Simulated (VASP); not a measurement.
# Ti3Zn (Pm-3m) in VASP: further runs, part 2 of 3

VASP 6.6.1. The steps go on from the part before.

## 3. Single point, r2SCAN

This run uses another cell than the first one, of 14.76 Å³/atom.

POSCAR

```
Ti3Zn
1.0
    3.8940043706      0.0000000000      0.0000000000
    0.0000000000      3.8940043706      0.0000000000
    0.0000000000      0.0000000000      3.8940043706
Ti Zn
3 1
Direct
    0.0000000000      0.5000000000      0.5000000000
    0.5000000000      0.0000000000      0.5000000000
    0.5000000000      0.5000000000      0.0000000000
    0.0000000000      0.0000000000      0.0000000000
```

INCAR.step1

```
  ALGO = Normal
  EDIFF = 1E-4
  ENCUT = 520
  GGA = PE
  ISMEAR = -1
  LASPH = T
  LCHARG = F
  LREAL = F
  LWAVE = T
  NBANDS = 32
  NELM = 60
  PREC = Accurate
  SIGMA = 0.05
```

INCAR.step2

```
  ALGO = Normal
  EDIFF = 1E-6
  ENCUT = 520
  ISIF = 2
  ISMEAR = -1
  ISTART = 1
  LASPH = T
  LCHARG = F
  LMIXTAU = T
  LREAL = F
  LWAVE = F
  METAGGA = R2SCAN
  NBANDS = 32
  NELM = 60
  PREC = Accurate
  SIGMA = 0.05
```

KPOINTS

```
k-points
0
Gamma
  6 6 6
```

Potentials or basis: VASP PAW PBE potentials, release 64 (Ti_sv, Zn).

Launch:

```
$ cat potpaw_PBE.64/Ti_sv/POTCAR potpaw_PBE.64/Zn/POTCAR > POTCAR
$ cp INCAR.step1 INCAR
$ mpirun -np 1 vasp_std > vasp.out
$ cp INCAR.step2 INCAR
$ mpirun -np 1 vasp_std > vasp.out
```

OUTCAR:

```text
EDIFF = 1E-6
   ENCUT = 520
   ISIF = 2
   ISMEAR = -1
   ISTART = 1
   LASPH = T
   LREAL = F
   METAGGA = R2SCAN
   NELM = 60
   PREC = Accurate

 ion  position               nearest neighbor table
   1  0.000  0.500  0.500-   2 2.75   3 2.75   4 2.75   3 2.75   4 2.75   2 2.75   4 2.75   4 2.75
                             2 2.75   3 2.75   3 2.75   2 2.75
   2  0.500  0.000  0.500-   1 2.75   3 2.75   4 2.75   3 2.75   4 2.75   1 2.75   3 2.75   3 2.75
                             1 2.75   4 2.75   4 2.75   1 2.75
   3  0.500  0.500  0.000-   1 2.75   2 2.75   4 2.75   1 2.75   2 2.75   2 2.75   4 2.75   2 2.75
                             1 2.75   4 2.75   1 2.75   4 2.75
   4  0.000  0.000  0.000-   1 2.75   2 2.75   3 2.75   1 2.75   2 2.75   1 2.75   3 2.75   1 2.75
                             2 2.75   3 2.75   2 2.75   3 2.75

  LATTYP: Found a simple cubic cell.
 ALAT       =     3.8940043706

  Lattice vectors:

 A1 = (   3.8940043706,   0.0000000000,   0.0000000000)
 A2 = (   0.0000000000,   3.8940043706,   0.0000000000)
 A3 = (   0.0000000000,   0.0000000000,   3.8940043706)

Analysis of symmetry for initial positions (statically):
=====================================================================
 Subroutine PRICEL returns:
 Original cell was already a primitive cell.

 Routine SETGRP: Setting up the symmetry group for a
 simple cubic supercell.

 Subroutine GETGRP returns: Found 48 space group operations
 (whereof 48 operations were pure point group operations)
 out of a pool of 48 trial point group operations.

The static configuration has the point symmetry O_h .

Analysis of symmetry for dynamics (positions and initial velocities):
=====================================================================
 Subroutine PRICEL returns:
 Original cell was already a primitive cell.

 Routine SETGRP: Setting up the symmetry group for a
 simple cubic supercell.

 Subroutine GETGRP returns: Found 48 space group operations
 (whereof 48 operations were pure point group operations)
 out of a pool of 48 trial point group operations.

The dynamic configuration has the point symmetry O_h .

 Subroutine INISYM returns: Found 48 space group operations
 (whereof 48 operations are pure point group operations),
 and found     1 'primitive' translations

----------------------------------------------------------------------------------------

                                     Primitive cell

  volume of cell :      59.0458

  direct lattice vectors                    reciprocal lattice vectors
     3.894004371  0.000000000  0.000000000     0.256805053  0.000000000  0.000000000
     0.000000000  3.894004371  0.000000000     0.000000000  0.256805053  0.000000000
     0.000000000  0.000000000  3.894004371     0.000000000  0.000000000  0.256805053

  length of vectors
     3.894004371  3.894004371  3.894004371     0.256805053  0.256805053  0.256805053

  position of ions in fractional coordinates (direct lattice)
     0.000000000  0.500000000  0.500000000
     0.500000000  0.000000000  0.500000000
     0.500000000  0.500000000  0.000000000
[... 28 lines left out ...]
     0.000000000  0.000000000  0.000000000

 Subroutine IBZKPT returns following result:
 ===========================================

 Found     20 irreducible k-points:

 Following reciprocal coordinates:
            Coordinates               Weight
  0.000000  0.000000  0.000000      1.000000
  0.166667  0.000000  0.000000      6.000000
  0.333333  0.000000  0.000000      6.000000
  0.500000  0.000000  0.000000      3.000000
  0.166667  0.166667  0.000000     12.000000
  0.333333  0.166667  0.000000     24.000000
[... 12 lines left out ...]
  0.500000  0.500000  0.333333      6.000000
  0.500000  0.500000  0.500000      1.000000
   k-points           NKPTS =     20   k-points in BZ     NKDIM =     20   number of bands    NBANDS=     32
   number of dos      NEDOS =    301   number of ions     NIONS =      4
   total plane-waves  NPLWV =  27000
   dimension x,y,z NGX =    30 NGY =   30 NGZ =   30
   dimension x,y,z NGXF=    60 NGYF=   60 NGZF=   60
   ions per type =               3   1
   NGX,Y,Z   is equivalent  to a cutoff of  12.81, 12.81, 12.81 a.u.
   NGXF,Y,Z  is equivalent  to a cutoff of  25.62, 25.62, 25.62 a.u.
 SYSTEM =  unknown system
   PREC   = accura    normal or accurate (medium, high low for compatibility)
   ISTART =      1    job   : 0-new  1-cont  2-samecut
   ICHARG =      0    charge: 1-file 2-atom 10-const
   ISPIN  =      1    spin polarized calculation?
   LNONCOLLINEAR =      F non collinear calculations
   LSORBIT =      F    spin-orbit coupling
   LASPH  =      T    aspherical Exc in radial PAW
   ENCUT  =  520.0 eV  38.22 Ry    6.18 a.u.   7.24  7.24  7.24*2*pi/ulx,y,z
   NELM   =     60;   NELMIN=  2; NELMDL=  0     # of ELM steps
   EDIFF  = 0.1E-05   stopping-criterion for ELM
   LREAL  =      F    real-space projection
   EDIFFG = 0.1E-04   stopping-criterion for IOM
   NSW    =      0    number of steps for IOM
   IBRION =     -1    ionic relax: 0-MD 1-quasi-New 2-CG
   NFREE  =      0    steps in history (QN), initial steepest desc. (CG)
   ISIF   =      2    stress and relaxation
   ISYM   =      2    0-nonsym 1-usesym 2-fastsym
   POTIM  = 0.5000    time-step for ionic-motion
   TEBEG  =    0.0;   TEEND  =   0.0 temperature during run
   PSTRESS=    0.0 pullay stress
   NELECT =      48.0000    total number of electrons
   NUPDOWN=      -1.0000    fix difference up-down
   EMIN   =  10.00;   EMAX   =-10.00  energy-range for DOS
   EFERMI =   0.00;   METHOD = LEGACY
   ISMEAR =    -1;   SIGMA  =   0.05  broadening in eV -4-tet -1-fermi 0-gaus
   EFERMI_NEDOS =   21; number of points for ismear=-14 and -15
   IALGO  =     38    algorithm
   IMIX   =      4    mixing-type and parameters
     AMIX     =   0.40;   BMIX     =  1.00
     AMIX_MAG =   1.60;   BMIX_MAG =  1.00
  volume/ion in A,a.u.               =      14.76        99.62
  Fermi-wavevector in a.u.,A,eV,Ry     =   1.527890  2.887294 31.762099  2.334448
  Thomas-Fermi vector in A             =   2.635724
   LORBIT       =      0    0 simple, 1 ext, 2 COOP (PROOUT), +10 PAW based schemes
   METAGGA = R2SCAN    functional components
   LHFCALC =     F    Hartree Fock is set to
   AEXX    =    0.0000 exact exchange contribution
   IVDW    =     0    specifies the selected vdW correction
   LEPSILON=     F    determine dielectric tensor
   LRPA    =     F    only Hartree local field effects (RPA)
 non-spin polarized calculation
  energy-cutoff  :      520.00
  volume of cell :       59.05
 maximum number of plane-waves:      1622
 NGX is ok and might be reduce to    30
   NGX = 15   NGY = 15   NGZ = 15

 number of electron      47.9999959 magnetization

 Free energy of the ion-electron system (eV)
  ---------------------------------------------------
  ext. energy  EPLUGINS =         0.00000000
  ---------------------------------------------------
  free energy    TOTEN  =       -48.05574642 eV

  energy without entropy =      -48.02155633  energy(sigma->0) =      -48.03865138

 E-fermi :   8.1430     XC(G=0): -13.1903

 val. band max:        8.1083991886   @ k =   0.3333   0.3333   0.1667
 cond. band min:       8.1657256449   @ k =   0.5000   0.3333   0.1667
 fundamental gap:      0.0573264563
 Fermi energy:         8.1430173298

 k-point     1 :       0.0000    0.0000    0.0000
  band No.  band energies     occupation
      1     -50.6484      2.00000
      2     -50.4076      2.00000
      3     -50.4076      2.00000
      4     -26.1510      2.00000
      5     -26.1510      2.00000
      6     -26.1510      2.00000
[... 689 lines left out ...]
     31      10.6520      0.00000
     32      11.2272      0.00000

------------------------ aborting loop because EDIFF is reached ----------------------------------------

  FORCE on cell =-STRESS in cart. coord.  units (eV):
  Direction    XX          YY          ZZ          XY          YZ          ZX
  --------------------------------------------------------------------------------------
  -------------------------------------------------------------------------------------
  Total        4.2521164      4.2521164      4.2521164     -0.0000000      0.0000000      0.0000000
  in kB      115.3789074    115.3789074    115.3789074     -0.0000000      0.0000000      0.0000000
  external PRESSURE =     115.3789074 kB  Pullay stress =       0.0000000 kB

 VOLUME and BASIS-vectors are now :
 -----------------------------------------------------------------------------
  energy-cutoff  :      520.00
  volume of cell :       59.05
      direct lattice vectors                 reciprocal lattice vectors
     3.894004371  0.000000000  0.000000000     0.256805053  0.000000000  0.000000000
     0.000000000  3.894004371  0.000000000     0.000000000  0.256805053  0.000000000
     0.000000000  0.000000000  3.894004371     0.000000000  0.000000000  0.256805053

 POSITION                                       TOTAL-FORCE (eV/Angst)
 -----------------------------------------------------------------------------------
      0.00000      1.94700      1.94700         0.000000      0.000000      0.000000
      1.94700      0.00000      1.94700         0.000000      0.000000      0.000000
      1.94700      1.94700      0.00000         0.000000      0.000000      0.000000
      0.00000      0.00000      0.00000         0.000000      0.000000      0.000000
 -----------------------------------------------------------------------------------
    total drift:                                0.000000      0.000000     -0.000000

  FREE ENERGIE OF THE ION-ELECTRON SYSTEM (eV)
  ---------------------------------------------------
  free  energy   TOTEN  =       -48.0557464195 eV

  energy  without entropy=      -48.0215563342  energy(sigma->0) =      -48.03865138
```

Wall time 2.1 min (1 thread of AMD EPYC 9R45 (Zen 5), shared host); peak memory 0.16 GiB.

Results:

```
Free energy            : -48.0557 eV
Pressure               : 11.5 GPa
Band gap on the k mesh : zero (bands 24 and 25 overlap by 0.43 eV)
```

Caveat: the cell is squeezed below the rest volume of this level; the PAW data sets were made with another functional, which shifts forces and pressure a little.

## 4. Single point, r2SCAN

This run uses another cell than the first one, of 16.05 Å³/atom.

POSCAR

```
Ti3Zn
1.0
    4.0037519100      0.0000000000      0.0000000000
    0.0000000000      4.0037519100      0.0000000000
    0.0000000000      0.0000000000      4.0037519100
Ti Zn
3 1
Direct
    0.0000000000      0.5000000000      0.5000000000
    0.5000000000      0.0000000000      0.5000000000
    0.5000000000      0.5000000000      0.0000000000
    0.0000000000      0.0000000000      0.0000000000
```

INCAR.step1

```
SYSTEM = Ti3Zn
PREC = Accurate
ENCUT = 520
ISMEAR = -1
SIGMA = 0.05
LREAL = .False.
LASPH = .True.
NELM = 60
NBANDS = 32
GGA = PE
ALGO = Normal
EDIFF = 1E-4
LWAVE = .True.
LCHARG = .False.
```

INCAR.step2

```
SYSTEM = Ti3Zn
PREC = Accurate
ENCUT = 520
EDIFF = 1E-6
ISMEAR = -1
SIGMA = 0.05
LREAL = .False.
LASPH = .True.
NELM = 60
ALGO = Normal
ISIF = 2
LWAVE = .False.
LCHARG = .False.
METAGGA = R2SCAN
LMIXTAU = .True.
NBANDS = 32
ISTART = 1
```

KPOINTS

```
Automatic mesh
0
Gamma
  6 6 6
  0 0 0
```

Launch:

```
$ cat potpaw_PBE.64/Ti_sv/POTCAR potpaw_PBE.64/Zn/POTCAR > POTCAR
$ cp INCAR.step1 INCAR
$ mpirun -np 1 vasp_std > vasp.out
$ cp INCAR.step2 INCAR
$ mpirun -np 1 vasp_std > vasp.out
```

Run time: 1.7 min. Hardware: 1 thread of AMD EPYC 9R45 (Zen 5), shared host; peak memory 0.16 GiB.

The run converged. Its results:

* Free energy: -48.2350 eV
* Pressure: 0.2 GPa
* Band gap on the k mesh: zero (bands 24 and 25 overlap by 0.46 eV)

Levels at points of the mesh, in eV from the Fermi level:
```tsv
k point	band 20	band 21	band 22	band 23	band 24	band 25	band 26	band 27	band 28	band 29
(0.00, 0.00, 0.00)	-1.02	-1.02	-0.97	-0.97	-0.97	1.92	1.92	1.92	2.29	2.29
(0.50, 0.00, 0.00)	-1.94	-0.97	-0.97	-0.65	0.29	0.71	0.71	1.37	1.67	1.98
(0.50, 0.50, 0.00)	-2.96	-1.50	-1.13	-0.33	-0.02	-0.02	0.95	0.95	2.02	2.05
(0.50, 0.50, 0.50)	-1.69	-1.69	-0.57	-0.57	-0.57	0.84	0.95	0.95	0.95	2.32
```

Caveat: the PAW data sets were made with another functional, which shifts forces and pressure a little.

## 5. Single point, r2SCAN

This run uses another cell than the first one, of 17.33 Å³/atom.

POSCAR

```
Ti3Zn
1.0
    4.1077916775      0.0000000000      0.0000000000
    0.0000000000      4.1077916775      0.0000000000
    0.0000000000      0.0000000000      4.1077916775
Ti Zn
3 1
Direct
    0.0000000000      0.5000000000      0.5000000000
    0.5000000000      0.0000000000      0.5000000000
    0.5000000000      0.5000000000      0.0000000000
    0.0000000000      0.0000000000      0.0000000000
```

INCAR.step1

```
ALGO = Normal
EDIFF = 1E-4
ENCUT = 520
GGA = PE
ISMEAR = -1
LASPH = T
LCHARG = F
LREAL = F
LWAVE = T
NBANDS = 32
NELM = 60
PREC = Accurate
SIGMA = 0.05
```

INCAR.step2

```
ALGO = Normal
EDIFF = 1E-7
ENCUT = 520
ISIF = 2
ISMEAR = -1
ISTART = 1
LASPH = T
LCHARG = F
LMIXTAU = T
LREAL = F
LWAVE = F
METAGGA = R2SCAN
NBANDS = 32
NELM = 60
PREC = Accurate
SIGMA = 0.05
```

KPOINTS

```
k-points
0
Gamma
  6 6 6
```

Launch:

```
$ cat potpaw_PBE.64/Ti_sv/POTCAR potpaw_PBE.64/Zn/POTCAR > POTCAR
$ cp INCAR.step1 INCAR
$ mpirun -np 1 vasp_std > vasp.out
$ cp INCAR.step2 INCAR
$ mpirun -np 1 vasp_std > vasp.out
```

It took 2 min on 1 thread of AMD EPYC 9R45 (Zen 5), shared host; peak memory 0.17 GiB.

The run converged. Its results:

```
Free energy            : -48.1129 eV
Pressure               : -7.5 GPa
Band gap on the k mesh : zero (bands 24 and 25 overlap by 0.41 eV)
```

Levels at points of the mesh, in eV from the Fermi level:
| k point | band 20 | band 21 | band 22 | band 23 | band 24 | band 25 | band 26 | band 27 | band 28 | band 29 |
| --- | --- | --- | --- | --- | --- | --- | --- | --- | --- | --- |
| (0.00, 0.00, 0.00) | -0.94 | -0.94 | -0.86 | -0.86 | -0.86 | 1.72 | 1.72 | 1.72 | 2.09 | 2.09 |
| (0.50, 0.00, 0.00) | -1.71 | -0.88 | -0.88 | -0.55 | 0.27 | 0.63 | 0.63 | 1.28 | 1.54 | 1.85 |
| (0.50, 0.50, 0.00) | -2.87 | -1.55 | -0.98 | -0.31 | 0.03 | 0.03 | 0.86 | 0.86 | 1.87 | 1.92 |
| (0.50, 0.50, 0.50) | -1.62 | -1.62 | -0.61 | -0.61 | -0.61 | 0.61 | 0.89 | 0.89 | 0.89 | 2.16 |

Caveat: the cell is stretched beyond the rest volume of this level; the PAW data sets were made with another functional, which shifts forces and pressure a little.

(Part 2 of 3 ends here.)
